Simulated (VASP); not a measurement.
# Iridium: energy above the lowest point against volume scale, fitted and tested on a withheld row

System: Iridium, 1 Ir in the cell, space group Fm-3m. From the study “A VASP study of Iridium (PBEsol): structure first, properties next”.

Method: PBEsol; plane waves and PAW (Ir) (VASP 6.6.1). Settings shared by all rows: PAW datasets (Ir), PAW release PBE 64, 10×10×10 k-mesh, ENCUT 400 eV, ISMEAR 1, SIGMA 0.2 eV. The k-sampling is coarse for a metal, so the Fermi level, pressures and the shape of the cell carry errors. All values are for a static lattice at zero temperature.

The table, with one value held back:

```csv
volume scale,energy above the lowest point (meV/atom)
0.94,69.97
0.96,29.79
0.98,7.14
1,0.00
1.02,6.61
1.04,25.37
1.06,?
```

Q: Fit the rows given and predict the energy above the lowest point at volume scale = 1.06.

**Law.** Energy against volume follows the Birch–Murnaghan form, which is a polynomial in the Eulerian strain: third order, a cubic in t = (V/1)^(−2/3) − 1. In symbols, E = c0 + c1 t + c2 t² + c3 t³, with energy above the lowest point in meV/atom.

**Fit.** Least squares on 6 rows gives c0 = 0.0039593, c1 = -0.95787, c2 = 38589.6 and c3 = 20997.5.

```csv
volume scale,t,computed,fit,computed − fit
0.94,0.042113,69.97,69.970,0.000
0.96,0.027588,29.79,29.790,0.000
0.98,0.01356,7.14,7.138,0.002
1,0,0.00,0.004,-0.004
1.02,-0.013115,6.61,6.607,0.003
1.04,-0.025808,25.37,25.371,-0.001
```

The slope vanishes at t = 1.24e-5, so the minimum lies at V = 1 × (1 + t)^(−3/2) = 1.

**Prediction.** At volume scale = 1.06, t = -0.038101, so the law predicts 54.899 meV/atom. The computed value is 54.87 meV/atom, 0.029 below the prediction. The row lies beyond the fitted rows, so this is an extrapolation. The miss is 13 times the rms residual of the fit, 0.002.

Wall times of the underlying runs (VASP, SCF, PBEsol, Ir, 1 atom, k-mesh 10×10×10, cutoff 400 eV): 3 runs, 2 to 2.2 s each, on 2 MPI ranks of Intel Xeon 6975P-C (Granite Rapids), shared host.

[Lines on the potential files, build, host, timing and source positions are cut from VASP's logs without a mark.]

[Logs are printed without paths, hosts, clocks, repeated set-up lines and the standing remarks that a program may print on its own settings, such as how far it seeks lower states.]

[Hosts, paths, dates, database ids (printed as entryN), source tags and the programs' standing remarks are cut or masked in the printed files.]

[A measured line is paired with the nearest computed mode of its activity, which favours agreement.]

[In band tables of VASP the shares of atoms and orbitals are scaled to a sum of 1 inside the atoms' spheres.]
